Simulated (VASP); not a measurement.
# Ta2Se (P4/nmm) in VASP: notebook

Runs on Ta2Se. Level: PBEsol. Tasks: single point.

Program: VASP 6.6.1. These are calculated values, not measurements. Logs are shortened: lines on timing, memory, paths and dates and some standing lists are left out, and cuts for length are marked.

## Step 1: The cell of the first run

The structure is tetragonal, space group P4/nmm (No. 129). The conventional cell has a = 3.375 Å, b = 3.375 Å, c = 9.832 Å, α = 90.00°, β = 90.00°, γ = 90.00°. Within 3.5 Å of Ta (site symmetry 4mm) lie 4 Se at 2.67 Å and 9 Ta at 2.90 to 3.38 Å. Within 3.7 Å of Ta (site symmetry 4mm) lie 13 Ta at 2.83 to 3.38 Å and 1 Se at 2.84 Å. Within 3.6 Å of Se (site symmetry 4mm) lie 5 Ta at 2.67 to 2.84 Å and 8 Se at 3.38 to 3.55 Å.

## Step 2: Single point, PBEsol

The input, INCAR:

```
SYSTEM = Ta2Se
ALGO = Normal
EDIFF = 1E-6
ENCUT = 500
GGA = PS
GGA_COMPAT = .False.
ISIF = 2
ISMEAR = 0
LASPH = .True.
LCHARG = .False.
LREAL = .False.
LWAVE = .False.
NBANDS = 37
NELM = 120
PREC = Accurate
SIGMA = 0.1
```

The input, KPOINTS:

```
k-points
0
Gamma
  3 3 1
  0 0 0
```

The input, POSCAR:

```
Ta2Se
1.0
    3.3750000000      0.0000000000      0.0000000000
    0.0000000000      3.3750000000      0.0000000000
    0.0000000000      0.0000000000      9.8320000000
Ta Se
4 2
Direct
    0.5000000000      0.0000000000      0.7553000000
    0.0000000000      0.5000000000      0.2447000000
    0.5000000000      0.0000000000      0.0776000000
    0.0000000000      0.5000000000      0.9224000000
    0.5000000000      0.0000000000      0.3665000000
    0.0000000000      0.5000000000      0.6335000000
```

Potentials or basis: VASP PAW PBE potentials, release 64 (Ta_pv, Se).

The run is started by

```console
$ cat potpaw_PBE.64/Ta_pv/POTCAR potpaw_PBE.64/Se/POTCAR > POTCAR
$ mpirun -np 1 vasp_std > vasp.out
```

OUTCAR:

```text
SYSTEM = Ta2Se
   EDIFF = 1E-6
   ENCUT = 500
   GGA = PS
   ISIF = 2
   ISMEAR = 0
   LASPH = .True.
   LREAL = .False.
   NELM = 120
   PREC = Accurate

 ion  position               nearest neighbor table
   1  0.500  0.000  0.755-   6 2.67   6 2.67   6 2.67   6 2.67   4 2.90   4 2.90   4 2.90   4 2.90
                             3 3.17
   2  0.000  0.500  0.245-   5 2.67   5 2.67   5 2.67   5 2.67   3 2.90   3 2.90   3 2.90   3 2.90
                             4 3.17
   3  0.500  0.000  0.078-   4 2.83   4 2.83   4 2.83   4 2.83   5 2.84   2 2.90   2 2.90   2 2.90
                             2 2.90   1 3.17
   4  0.000  0.500  0.922-   3 2.83   3 2.83   3 2.83   3 2.83   6 2.84   1 2.90   1 2.90   1 2.90
                             1 2.90   2 3.17
   5  0.500  0.000  0.367-   2 2.67   2 2.67   2 2.67   2 2.67   3 2.84
   6  0.000  0.500  0.633-   1 2.67   1 2.67   1 2.67   1 2.67   4 2.84

  LATTYP: Found a simple tetragonal cell.
 ALAT       =     3.3750000000
 C/A-ratio  =     2.9131851852

  Lattice vectors:

 A1 = (   3.3750000000,   0.0000000000,   0.0000000000)
 A2 = (   0.0000000000,   3.3750000000,   0.0000000000)
 A3 = (   0.0000000000,   0.0000000000,   9.8320000000)

Analysis of symmetry for initial positions (statically):
=====================================================================
 Subroutine PRICEL returns:
 Original cell was already a primitive cell.

 Routine SETGRP: Setting up the symmetry group for a
 simple tetragonal supercell.

 Subroutine GETGRP returns: Found 16 space group operations
 (whereof  8 operations were pure point group operations)
 out of a pool of 16 trial point group operations.

The static configuration has the point symmetry D_2d.
 The point group associated with its full space group is D_4h.

Analysis of symmetry for dynamics (positions and initial velocities):
=====================================================================
 Subroutine PRICEL returns:
 Original cell was already a primitive cell.

 Routine SETGRP: Setting up the symmetry group for a
 simple tetragonal supercell.

 Subroutine GETGRP returns: Found 16 space group operations
 (whereof  8 operations were pure point group operations)
 out of a pool of 16 trial point group operations.

The dynamic configuration has the point symmetry D_2d.
 The point group associated with its full space group is D_4h.

[... 83 lines left out ...]
   NELM   =    120;   NELMIN=  2; NELMDL= -5     # of ELM steps
   EDIFF  = 0.1E-05   stopping-criterion for ELM
   LREAL  =      F    real-space projection
   EDIFFG = 0.1E-04   stopping-criterion for IOM
   NSW    =      0    number of steps for IOM
   IBRION =     -1    ionic relax: 0-MD 1-quasi-New 2-CG
   NFREE  =      0    steps in history (QN), initial steepest desc. (CG)
   ISIF   =      2    stress and relaxation
   ISYM   =      2    0-nonsym 1-usesym 2-fastsym
   POTIM  = 0.5000    time-step for ionic-motion
   TEBEG  =    0.0;   TEEND  =   0.0 temperature during run
   PSTRESS=    0.0 pullay stress
   NELECT =      56.0000    total number of electrons
   NUPDOWN=      -1.0000    fix difference up-down
   EMIN   =  10.00;   EMAX   =-10.00  energy-range for DOS
   EFERMI =   0.00;   METHOD = LEGACY
   ISMEAR =     0;   SIGMA  =   0.10  broadening in eV -4-tet -1-fermi 0-gaus
   EFERMI_NEDOS =   21; number of points for ismear=-14 and -15
   IALGO  =     38    algorithm
   IMIX   =      4    mixing-type and parameters
     AMIX     =   0.40;   BMIX     =  1.00
     AMIX_MAG =   1.60;   BMIX_MAG =  1.00
  volume/ion in A,a.u.               =      18.67       125.96
  Fermi-wavevector in a.u.,A,eV,Ry     =   1.299395  2.455500 22.972432  1.688426
  Thomas-Fermi vector in A             =   2.430661
   LORBIT       =      0    0 simple, 1 ext, 2 COOP (PROOUT), +10 PAW based schemes
   GGA     = PS    functional components
   LHFCALC =     F    Hartree Fock is set to
   AEXX    =    0.0000 exact exchange contribution
   IVDW    =     0    specifies the selected vdW correction
   LEPSILON=     F    determine dielectric tensor
   LRPA    =     F    only Hartree local field effects (RPA)
 non-spin polarized calculation
 Gauss-broadening in eV      SIGMA  =   0.10
  energy-cutoff  :      500.00
  volume of cell :      111.99
 maximum number of plane-waves:      2849
 NGX is ok and might be reduce to    28
   NGX = 13   NGY = 13   NGZ = 35

 number of electron      56.0000002 magnetization

 Free energy of the ion-electron system (eV)
  ---------------------------------------------------
  ext. energy  EPLUGINS =         0.00000000
  ---------------------------------------------------
  free energy    TOTEN  =       -60.37004552 eV

  energy without entropy =      -60.32921914  energy(sigma->0) =      -60.34963233

 E-fermi :   6.2847     XC(G=0): -11.9206

 val. band max:        6.1576628600   @ k =   0.0000   0.0000   0.0000
 cond. band min:       6.2988643861   @ k =   0.3333   0.0000   0.0000
 fundamental gap:      0.1412015260
 Fermi energy:         6.2847070936

 k-point     1 :       0.0000    0.0000    0.0000
  band No.  band energies     occupation
      1     -28.5926      2.00000
      2     -28.5926      2.00000
      3     -28.5726      2.00000
      4     -28.5700      2.00000
      5     -28.5700      2.00000
      6     -28.5223      2.00000
[... 109 lines left out ...]
     36       9.7504      0.00000
     37      10.0357      0.00000

------------------------ aborting loop because EDIFF is reached ----------------------------------------

  FORCE on cell =-STRESS in cart. coord.  units (eV):
  Direction    XX          YY          ZZ          XY          YZ          ZX
  --------------------------------------------------------------------------------------
  -------------------------------------------------------------------------------------
  Total        0.4929133      0.4929133     -4.8269691      0.0000000      0.0000000      0.0000000
  in kB        7.0516649      7.0516649    -69.0550870      0.0000000      0.0000000      0.0000000
  external PRESSURE =     -18.3172524 kB  Pullay stress =       0.0000000 kB

 VOLUME and BASIS-vectors are now :
 -----------------------------------------------------------------------------
  energy-cutoff  :      500.00
  volume of cell :      111.99
      direct lattice vectors                 reciprocal lattice vectors
     3.375000000  0.000000000  0.000000000     0.296296296  0.000000000  0.000000000
     0.000000000  3.375000000  0.000000000     0.000000000  0.296296296  0.000000000
     0.000000000  0.000000000  9.832000000     0.000000000  0.000000000  0.101708706

 POSITION                                       TOTAL-FORCE (eV/Angst)
 -----------------------------------------------------------------------------------
      1.68750      0.00000      7.42611         0.000000     -0.000000      0.440431
      0.00000      1.68750      2.40589         0.000000     -0.000000     -0.440431
      1.68750      0.00000      0.76296        -0.000000     -0.000000     -0.755866
      0.00000      1.68750      9.06904         0.000000     -0.000000      0.755866
      1.68750      0.00000      3.60343         0.000000      0.000000     -0.186467
      0.00000      1.68750      6.22857         0.000000     -0.000000      0.186467
 -----------------------------------------------------------------------------------
    total drift:                                0.000000      0.000000      0.000000

  FREE ENERGIE OF THE ION-ELECTRON SYSTEM (eV)
  ---------------------------------------------------
  free  energy   TOTEN  =       -60.3700455225 eV

  energy  without entropy=      -60.3292191442  energy(sigma->0) =      -60.34963233
```

stdout:

```text
POSCAR found type information on POSCAR TaSe
 POSCAR found :  2 types and       6 ions
 scaLAPACK will be used
 -----------------------------------------------------------------------------
|                                                                             |
|                                                                             |
|     You enforced a specific xc type in the INCAR file but a different       |
|     I HOPE YOU KNOW WHAT YOU ARE DOING!                                     |
|                                                                             |
 -----------------------------------------------------------------------------

 LDA part: xc-table for (Slater+PW92), standard interpolation
 POSCAR, INCAR and KPOINTS ok, starting setup
 FFT: planning ... GRIDC
 FFT: planning ... GRID_SOFT
 FFT: planning ... GRID
 WAVECAR not read
 entering main loop
```

It took 14 s on 1 thread of Intel Xeon 8481C, shared host; peak memory 0.22 GiB.

Results:

```
Free energy            : -60.3700 eV
Pressure               : -1.8 GPa
Largest force          : 0.756 eV/Å
Band gap on the k mesh : zero (bands 28 and 29 overlap by 0.10 eV)
```

Forces in eV/Å, atoms in the order of the input:
```
Ta   0.000  0.000  0.440
Ta   0.000  0.000 -0.440
Ta   0.000  0.000 -0.756
Ta   0.000  0.000  0.756
Se   0.000  0.000 -0.186
Se   0.000  0.000  0.186
```

Caveat: the k points lie up to 0.64 Å⁻¹ apart; the PAW data sets were made with another functional, which shifts forces and pressure a little; spin-orbit coupling is left out, which moves the levels of the heavy elements.

## Step 3: Single point, PBEsol

The input, INCAR:

```
PREC = Accurate
ENCUT = 500
EDIFF = 1E-6
ISMEAR = 0
SIGMA = 0.1
LREAL = False
LASPH = True
NELM = 120
ALGO = Normal
ISIF = 2
LWAVE = False
LCHARG = False
GGA = PS
NBANDS = 37
GGA_COMPAT = False
```

The input, KPOINTS:

```
regular mesh
0
Gamma
  5 5 2
```

POSCAR is that of step 2.

Potentials or basis: VASP PAW PBE potentials, release 64 (Ta_pv, Se).

The run is started by

```console
$ cat potpaw_PBE.64/Ta_pv/POTCAR potpaw_PBE.64/Se/POTCAR > POTCAR
$ mpirun -np 1 vasp_std > vasp.out
```

OUTCAR:

```text
PREC = Accurate
   ENCUT = 500
   EDIFF = 1E-6
   ISMEAR = 0
   LREAL = False
   LASPH = True
   NELM = 120
   ISIF = 2
   GGA = PS

 ion  position               nearest neighbor table
   1  0.500  0.000  0.755-   6 2.67   6 2.67   6 2.67   6 2.67   4 2.90   4 2.90   4 2.90   4 2.90
                             3 3.17
   2  0.000  0.500  0.245-   5 2.67   5 2.67   5 2.67   5 2.67   3 2.90   3 2.90   3 2.90   3 2.90
                             4 3.17
   3  0.500  0.000  0.078-   4 2.83   4 2.83   4 2.83   4 2.83   5 2.84   2 2.90   2 2.90   2 2.90
                             2 2.90   1 3.17
   4  0.000  0.500  0.922-   3 2.83   3 2.83   3 2.83   3 2.83   6 2.84   1 2.90   1 2.90   1 2.90
                             1 2.90   2 3.17
   5  0.500  0.000  0.367-   2 2.67   2 2.67   2 2.67   2 2.67   3 2.84
   6  0.000  0.500  0.633-   1 2.67   1 2.67   1 2.67   1 2.67   4 2.84

  LATTYP: Found a simple tetragonal cell.
 ALAT       =     3.3750000000
 C/A-ratio  =     2.9131851852

  Lattice vectors:

 A1 = (   3.3750000000,   0.0000000000,   0.0000000000)
 A2 = (   0.0000000000,   3.3750000000,   0.0000000000)
 A3 = (   0.0000000000,   0.0000000000,   9.8320000000)

[... 176 lines left out ...]
 fundamental gap:      0.2065415273
 Fermi energy:         6.3680510099

 k-point     1 :       0.0000    0.0000    0.0000
  band No.  band energies     occupation
      1     -28.6456      2.00000
      2     -28.6456      2.00000
      3     -28.6258      2.00000
      4     -28.6258      2.00000
      5     -28.5876      2.00000
      6     -28.5417      2.00000
[... 469 lines left out ...]
     36       9.6754      0.00000
     37      10.3897      0.00000

------------------------ aborting loop because EDIFF is reached ----------------------------------------

  FORCE on cell =-STRESS in cart. coord.  units (eV):
  Direction    XX          YY          ZZ          XY          YZ          ZX
  --------------------------------------------------------------------------------------
  -------------------------------------------------------------------------------------
  Total       -1.8907024     -1.8907024     -1.8327805      0.0000000      0.0000000      0.0000000
  in kB      -27.0485721    -27.0485721    -26.2199356      0.0000000      0.0000000      0.0000000
  external PRESSURE =     -26.7723600 kB  Pullay stress =       0.0000000 kB

 VOLUME and BASIS-vectors are now :
 -----------------------------------------------------------------------------
  energy-cutoff  :      500.00
  volume of cell :      111.99
      direct lattice vectors                 reciprocal lattice vectors
     3.375000000  0.000000000  0.000000000     0.296296296  0.000000000  0.000000000
     0.000000000  3.375000000  0.000000000     0.000000000  0.296296296  0.000000000
     0.000000000  0.000000000  9.832000000     0.000000000  0.000000000  0.101708706

 POSITION                                       TOTAL-FORCE (eV/Angst)
 -----------------------------------------------------------------------------------
      1.68750      0.00000      7.42611        -0.000000      0.000000      0.118937
      0.00000      1.68750      2.40589        -0.000000      0.000000     -0.118937
      1.68750      0.00000      0.76296         0.000000      0.000000     -0.164337
      0.00000      1.68750      9.06904         0.000000      0.000000      0.164337
      1.68750      0.00000      3.60343         0.000000     -0.000000     -0.181930
      0.00000      1.68750      6.22857         0.000000      0.000000      0.181930
 -----------------------------------------------------------------------------------
    total drift:                                0.000000      0.000000      0.000000

  FREE ENERGIE OF THE ION-ELECTRON SYSTEM (eV)
  ---------------------------------------------------
  free  energy   TOTEN  =       -60.8219850947 eV

  energy  without entropy=      -60.8035191053  energy(sigma->0) =      -60.81275210
```

stdout:

```text
POSCAR found type information on POSCAR TaSe
 POSCAR found :  2 types and       6 ions
 scaLAPACK will be used
 -----------------------------------------------------------------------------
|                                                                             |
|                                                                             |
|     You enforced a specific xc type in the INCAR file but a different       |
|     I HOPE YOU KNOW WHAT YOU ARE DOING!                                     |
|                                                                             |
 -----------------------------------------------------------------------------

 LDA part: xc-table for (Slater+PW92), standard interpolation
 POSCAR, INCAR and KPOINTS ok, starting setup
 FFT: planning ... GRIDC
 FFT: planning ... GRID_SOFT
 FFT: planning ... GRID
 WAVECAR not read
 entering main loop
```

Wall time 66 s (1 thread of Intel Xeon 8481C, shared host); peak memory 0.24 GiB.

Results:

```yaml
Free_energy: -60.8220 eV
Pressure: -2.7 GPa
Largest_force: 0.182 eV/Å
Band_gap_on_the_k_mesh: zero (bands 28 and 29 overlap by 0.23 eV)
```

Forces on the atoms (eV/Å):
```
Ta   0.000  0.000  0.119
Ta   0.000  0.000 -0.119
Ta   0.000  0.000 -0.164
Ta   0.000  0.000  0.164
Se   0.000  0.000 -0.182
Se   0.000  0.000  0.182
```

Levels at points of the mesh, in eV from the Fermi level:
```
           k point  band 26  band 27  band 28  band 29  band 30  band 31
(0.00, 0.00, 0.00)    -0.22     0.08     0.08     0.31     0.31     0.60
(0.00, 0.00, 0.50)    -0.22     0.08     0.08     0.29     0.29     0.59
```

Caveat: the k points lie up to 0.37 Å⁻¹ apart; the PAW data sets were made with another functional, which shifts forces and pressure a little; spin-orbit coupling is left out, which moves the levels of the heavy elements.

(Part 1 of 2 ends here.)

The gap in the log of VASP goes by the Fermi energy; the results here count the filled bands.